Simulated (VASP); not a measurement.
# Nb2SnC (P6_3/mmc) in VASP: further runs, part 2 of 2

VASP 6.6.1. Earlier steps stand in the parts before.

**4. Single point, PBEsol (14.62 Å³/atom)**

This run uses another cell than the first one, of 14.62 Å³/atom.

The input, INCAR:

```
SYSTEM = Nb2SnC
PREC     = Accurate       ! precision mode
ENCUT    = 520            ! plane-wave cutoff, eV
EDIFF    = 1E-7           ! SCF threshold, eV
ISMEAR   = 0              ! smearing method
SIGMA    = 0.1            ! smearing width, eV
LREAL    = .False.        ! projectors in reciprocal space
LASPH    = .True.         ! aspherical terms in the spheres
NELM     = 60             ! most SCF steps
ALGO     = Normal         ! electronic algorithm
ISIF     = 2              ! what is computed and relaxed
LWAVE    = .False.        ! write WAVECAR
LCHARG   = .False.        ! write CHGCAR
GGA      = PS             ! functional
NBANDS   = 54             ! bands
```

The input, KPOINTS:

```
Automatic mesh
0
Gamma
  12 12 4
  0 0 0
```

The input, POSCAR:

```
Nb2SnC
1.0
    3.1587761975      0.0000000000      0.0000000000
   -1.5793880987      2.7355804319      0.0000000000
    0.0000000000      0.0000000000     13.5311989954
Nb Sn C
4 2 2
Direct
    0.3333333333      0.6666666667      0.0849260221
    0.3333333333      0.6666666667      0.4150739779
    0.6666666667      0.3333333333      0.5849260221
    0.6666666667      0.3333333333      0.9150739779
    0.3333333333      0.6666666667      0.7500000000
    0.6666666667      0.3333333333      0.2500000000
    0.0000000000      0.0000000000      0.0000000000
    0.0000000000      0.0000000000      0.5000000000
```

Potentials or basis: VASP PAW PBE potentials, release 64 (Nb_sv, Sn_d, C).

Run with:

```bash
> cat potpaw_PBE.64/Nb_sv/POTCAR potpaw_PBE.64/Sn_d/POTCAR potpaw_PBE.64/C/POTCAR > POTCAR
> mpirun -np 1 vasp_std > vasp.out
```

OUTCAR:

```text
SYSTEM = Nb2SnC
   PREC = Accurate
   ENCUT = 520
   EDIFF = 1E-7
   ISMEAR = 0
   LREAL = .False.
   LASPH = .True.
   NELM = 60
   ISIF = 2
   GGA = PS

 ion  position               nearest neighbor table
   1  0.333  0.667  0.085-   7 2.16   7 2.16   7 2.16   6 2.88   6 2.88   6 2.88   4 2.93   4 2.93
                             4 2.93
   2  0.333  0.667  0.415-   8 2.16   8 2.16   8 2.16   6 2.88   6 2.88   6 2.88   3 2.93   3 2.93
                             3 2.93
   3  0.667  0.333  0.585-   8 2.16   8 2.16   8 2.16   5 2.88   5 2.88   5 2.88   2 2.93   2 2.93
                             2 2.93
   4  0.667  0.333  0.915-   7 2.16   7 2.16   7 2.16   5 2.88   5 2.88   5 2.88   1 2.93   1 2.93
                             1 2.93
   5  0.333  0.667  0.750-   3 2.88   4 2.88   3 2.88   4 2.88   3 2.88   4 2.88
   6  0.667  0.333  0.250-   1 2.88   2 2.88   1 2.88   2 2.88   1 2.88   2 2.88
   7  0.000  0.000  0.000-   1 2.16   4 2.16   1 2.16   4 2.16   4 2.16   1 2.16
   8  0.000  0.000  0.500-   2 2.16   3 2.16   2 2.16   3 2.16   3 2.16   2 2.16

  LATTYP: Found a hexagonal cell.
 ALAT       =     3.1587761975
 C/A-ratio  =     4.2836839806

  Lattice vectors:

 A1 = (   3.1587761975,   0.0000000000,   0.0000000000)
 A2 = (  -1.5793880987,   2.7355804319,   0.0000000000)
 A3 = (   0.0000000000,   0.0000000000,  13.5311989954)

Analysis of symmetry for initial positions (statically):
=====================================================================
 Subroutine PRICEL returns:
 Original cell was already a primitive cell.

 Routine SETGRP: Setting up the symmetry group for a
 hexagonal supercell.

 Subroutine GETGRP returns: Found 24 space group operations
 (whereof 12 operations were pure point group operations)
 out of a pool of 24 trial point group operations.

The static configuration has the point symmetry D_3d.
 The point group associated with its full space group is D_6h.

Analysis of symmetry for dynamics (positions and initial velocities):
[... 148 lines left out ...]
   LORBIT       =      0    0 simple, 1 ext, 2 COOP (PROOUT), +10 PAW based schemes
   GGA     = PS    functional components
   LHFCALC =     F    Hartree Fock is set to
   AEXX    =    0.0000 exact exchange contribution
   IVDW    =     0    specifies the selected vdW correction
   LEPSILON=     F    determine dielectric tensor
   LRPA    =     F    only Hartree local field effects (RPA)
 non-spin polarized calculation
 Gauss-broadening in eV      SIGMA  =   0.10
  energy-cutoff  :      520.00
  volume of cell :      116.92
 maximum number of plane-waves:      3174
 NGX is ok and might be reduce to    24
   NGX = 11   NGY = 11   NGZ = 51

 number of electron      88.0000005 magnetization

 Free energy of the ion-electron system (eV)
  ---------------------------------------------------
  ext. energy  EPLUGINS =         0.00000000
  ---------------------------------------------------
  free energy    TOTEN  =       -75.56726844 eV

  energy without entropy =      -75.54702946  energy(sigma->0) =      -75.55714895

 E-fermi :  12.6083     XC(G=0): -12.7850

 val. band max:       12.6060679434   @ k =   0.1667  -0.0000   0.5000
 cond. band min:      12.6105705278   @ k =   0.3333   0.0833   0.2500
 fundamental gap:      0.0045025844
 Fermi energy:        12.6083333711

 k-point     1 :       0.0000    0.0000    0.0000
  band No.  band energies     occupation
      1     -42.5208      2.00000
      2     -42.5205      2.00000
      3     -42.3892      2.00000
      4     -42.3888      2.00000
      5     -19.1306      2.00000
      6     -19.1176      2.00000
[... 1357 lines left out ...]
     53      15.3366      0.00000
     54      15.5135      0.00000

 [... further k-points ...]

------------------------ aborting loop because EDIFF is reached ----------------------------------------

  FORCE on cell =-STRESS in cart. coord.  units (eV):
  Direction    XX          YY          ZZ          XY          YZ          ZX
  --------------------------------------------------------------------------------------
  -------------------------------------------------------------------------------------
  Total        8.9809089      8.9809089      8.9281896      0.0000000      0.0000000      0.0000000
  in kB      123.0626461    123.0626461    122.3402490      0.0000000      0.0000000      0.0000000
  external PRESSURE =     122.8218471 kB  Pullay stress =       0.0000000 kB

 VOLUME and BASIS-vectors are now :
 -----------------------------------------------------------------------------
  energy-cutoff  :      520.00
  volume of cell :      116.92
      direct lattice vectors                 reciprocal lattice vectors
     3.158776197  0.000000000  0.000000000     0.316578300  0.182776567  0.000000000
    -1.579388099  2.735580432  0.000000000     0.000000000  0.365553134  0.000000000
     0.000000000  0.000000000 13.531198995     0.000000000  0.000000000  0.073903281

 POSITION                                       TOTAL-FORCE (eV/Angst)
 -----------------------------------------------------------------------------------
     -0.00000      1.82372      1.14915         0.000000      0.000000     -0.012584
     -0.00000      1.82372      5.61645        -0.000000      0.000000      0.012584
      1.57939      0.91186      7.91475         0.000000      0.000000     -0.012584
      1.57939      0.91186     12.38205        -0.000000     -0.000000      0.012584
     -0.00000      1.82372     10.14840         0.000000      0.000000      0.000000
      1.57939      0.91186      3.38280         0.000000      0.000000      0.000000
      0.00000      0.00000      0.00000         0.000000      0.000000      0.000000
      0.00000      0.00000      6.76560         0.000000      0.000000      0.000000
 -----------------------------------------------------------------------------------
    total drift:                               -0.000000      0.000000     -0.000000

  FREE ENERGIE OF THE ION-ELECTRON SYSTEM (eV)
  ---------------------------------------------------
  free  energy   TOTEN  =       -75.5672684423 eV

  energy  without entropy=      -75.5470294584  energy(sigma->0) =      -75.55714895
```

OSZICAR:

```text
N       E                     dE             d eps       ncg     rms          rms(c)
DAV:   1     0.137560760402E+04    0.13756E+04   -0.43181E+04  6506   0.229E+03
DAV:   2     0.151455725678E+03   -0.12242E+04   -0.11924E+04  6188   0.786E+02
DAV:   3    -0.616052246407E+02   -0.21306E+03   -0.20624E+03  8390   0.274E+02
DAV:   4    -0.832188058577E+02   -0.21614E+02   -0.21204E+02  9208   0.807E+01
DAV:   5    -0.848599478434E+02   -0.16411E+01   -0.16317E+01 11248   0.189E+01    0.230E+01
DAV:   6    -0.754591095870E+02    0.94008E+01   -0.54674E+01  8698   0.292E+01    0.708E+00
DAV:   7    -0.755923754600E+02   -0.13327E+00   -0.54439E+00  9624   0.104E+01    0.391E+00
DAV:   8    -0.755723575739E+02    0.20018E-01   -0.80269E-01  9756   0.355E+00    0.167E+00
DAV:   9    -0.755665893769E+02    0.57682E-02   -0.11859E-01  9560   0.165E+00    0.596E-01
DAV:  10    -0.755672326726E+02   -0.64330E-03   -0.12337E-02  8852   0.668E-01    0.192E-01
DAV:  11    -0.755672699600E+02   -0.37287E-04   -0.20907E-03  9584   0.251E-01    0.376E-02
DAV:  12    -0.755672684482E+02    0.15118E-05   -0.10815E-04  9866   0.608E-02    0.198E-02
DAV:  13    -0.755672699262E+02   -0.14779E-05   -0.23947E-05  8864   0.326E-02    0.115E-02
DAV:  14    -0.755672685061E+02    0.14200E-05   -0.20118E-06  9402   0.917E-03    0.294E-03
DAV:  15    -0.755672683682E+02    0.13796E-06   -0.60478E-07  7312   0.400E-03    0.116E-03
DAV:  16    -0.755672684423E+02   -0.74098E-07   -0.64131E-08  4536   0.198E-03
   1 F= -.75567268E+02 E0= -.75557149E+02  d E =-.202390E-01
```

Run time: 15 min. Hardware: 1 thread of AMD EPYC 7R13, shared host; peak memory 0.4 GiB.

Results:

| Item | Value |
| --- | --- |
| Free energy | -75.5673 eV |
| Pressure | 12.3 GPa |
| Largest force | 0.013 eV/Å |
| Band gap on the k mesh | zero (bands 44 and 45 overlap by 1.76 eV) |

Forces on the atoms (eV/Å):
```
Nb   0.000  0.000 -0.013
Nb   0.000  0.000  0.013
Nb   0.000  0.000 -0.013
Nb   0.000  0.000  0.013
Sn   0.000  0.000  0.000
Sn   0.000  0.000  0.000
C    0.000  0.000  0.000
C    0.000  0.000  0.000
```

Levels at points of the mesh, in eV from the Fermi level:
| k point | band 42 | band 43 | band 44 | band 45 | band 46 | band 47 |
| --- | --- | --- | --- | --- | --- | --- |
| (0.00, 0.00, 0.00) | -0.84 | -0.84 | -0.79 | 0.53 | 0.53 | 0.81 |
| (0.50, 0.00, 0.00) | -2.56 | 0.54 | 0.88 | 1.58 | 1.66 | 1.85 |
| (0.00, 0.00, 0.50) | -0.85 | -0.85 | -0.85 | 0.66 | 0.66 | 0.66 |
| (0.50, 0.00, 0.50) | -2.61 | 0.91 | 0.91 | 1.26 | 1.26 | 2.24 |

Caveat: the cell stands under pressure; the PAW data sets were made with another functional, which shifts forces and pressure a little; spin-orbit coupling is left out, which moves the levels of the heavy elements.

**5. Single point, PBEsol**

This run uses another cell than the first one, of 16.07 Å³/atom.

The input, INCAR:

```
PREC = Accurate
ENCUT = 600
EDIFF = 1E-6
ISMEAR = 0
SIGMA = 0.1
LREAL = F
LASPH = T
NELM = 120
ALGO = Normal
ISIF = 2
LWAVE = F
LCHARG = F
GGA = PS
NBANDS = 54
GGA_COMPAT = F
```

The input, KPOINTS:

```
Automatic mesh
0
Gamma
  6 6 2
```

The input, POSCAR:

```
Nb2SnC
1.0
    3.2832070688      0.0000000000      0.0000000000
   -1.6416035344      2.8433407275      0.0000000000
    0.0000000000      0.0000000000     13.7686115800
Nb Sn C
4 2 2
Direct
    0.3333333300      0.6666666700      0.0833157100
    0.3333333300      0.6666666700      0.4166842900
    0.6666666700      0.3333333300      0.5833157100
    0.6666666700      0.3333333300      0.9166842900
    0.3333333300      0.6666666700      0.7500000000
    0.6666666700      0.3333333300      0.2500000000
    0.0000000000      0.0000000000      0.0000000000
    0.0000000000      0.0000000000      0.5000000000
```

Run with:

```bash
> cat potpaw_PBE.64/Nb_sv/POTCAR potpaw_PBE.64/Sn_d/POTCAR potpaw_PBE.64/C/POTCAR > POTCAR
> mpirun -np 1 vasp_std > vasp.out
```

It took 5.1 min on 1 thread of Intel Xeon 8259CL, shared host; peak memory 0.34 GiB.

It converged, with:

```
Free energy            : -75.7189 eV
Pressure               : -6.7 GPa
Largest force          : 0.387 eV/Å
Band gap on the k mesh : zero (bands 44 and 45 overlap by 1.15 eV)
```

Forces in eV/Å, atoms in the order of the input:
```
Nb   0.000  0.000 -0.387
Nb   0.000  0.000  0.387
Nb   0.000  0.000 -0.387
Nb   0.000  0.000  0.387
Sn   0.000  0.000  0.000
Sn   0.000  0.000  0.000
C    0.000  0.000  0.000
C    0.000  0.000  0.000
```

Stress tensor (GPa, compression positive):
```
-7.38  0.00  0.00
 0.00 -7.38  0.00
 0.00  0.00 -5.37
```

Levels at points of the mesh, in eV from the Fermi level:
| k point | band 41 | band 42 | band 43 | band 44 | band 45 | band 46 | band 47 | band 48 |
| --- | --- | --- | --- | --- | --- | --- | --- | --- |
| (0.00, 0.00, 0.00) | -0.87 | -0.87 | -0.65 | -0.41 | 0.43 | 0.43 | 0.70 | 0.70 |
| (0.50, 0.00, 0.00) | -2.58 | -2.52 | 0.45 | 0.79 | 1.29 | 1.30 | 1.62 | 1.79 |
| (0.00, 0.00, 0.50) | -0.88 | -0.88 | -0.51 | -0.51 | 0.56 | 0.56 | 0.56 | 0.56 |
| (0.50, 0.00, 0.50) | -2.55 | -2.55 | 0.76 | 0.76 | 1.06 | 1.06 | 1.76 | 1.76 |

Caveat: the k points lie up to 0.37 Å⁻¹ apart, too coarse for converged energies and pressures of a metal; the PAW data sets were made with another functional, which shifts forces and pressure a little; spin-orbit coupling is left out, which moves the levels of the heavy elements.

**6. The runs side by side**

| cell | k mesh | cutoff (eV) | gap on the mesh (eV) | pressure (GPa) | largest force (eV/Å) |
| --- | --- | --- | --- | --- | --- |
| a = 3.078, b = 3.078, c = 13.340 Å, angles 90.0, 90.0, 120.0°, 8 atoms, atomic positions A | 12 × 12 × 4 | 520 | none | 29.9 | 0.02 |
| a = 3.119, b = 3.119, c = 13.438 Å, angles 90.0, 90.0, 120.0°, 8 atoms, atomic positions B | 12 × 12 × 4 | 520 | none | 20.3 | 0.02 |
| a = 3.159, b = 3.159, c = 13.531 Å, angles 90.0, 90.0, 120.0°, 8 atoms, atomic positions C | 12 × 12 × 4 | 520 | none | 12.3 | 0.01 |
| a = 3.283, b = 3.283, c = 13.769 Å, angles 90.0, 90.0, 120.0°, 8 atoms, atomic positions D | 6 × 6 × 2 | 600 | none | -6.7 | 0.39 |

Alike in all rows: task single point; level PBEsol; potentials or basis VASP PAW PBE potentials, release 64 (Nb_sv, Sn_d, C); no spin polarisation; smearing gaussian 0.1 eV.

Caveats: some runs use coarse meshes; the PAW data sets were made with another functional, which shifts forces and pressure a little; spin-orbit coupling is left out, which moves the levels of the heavy elements; the cell stands under pressure (at least some runs).

Absolute energies hang on the potentials; compare differences alone.

The gap in the log of VASP goes by the Fermi energy; the results here count the filled bands.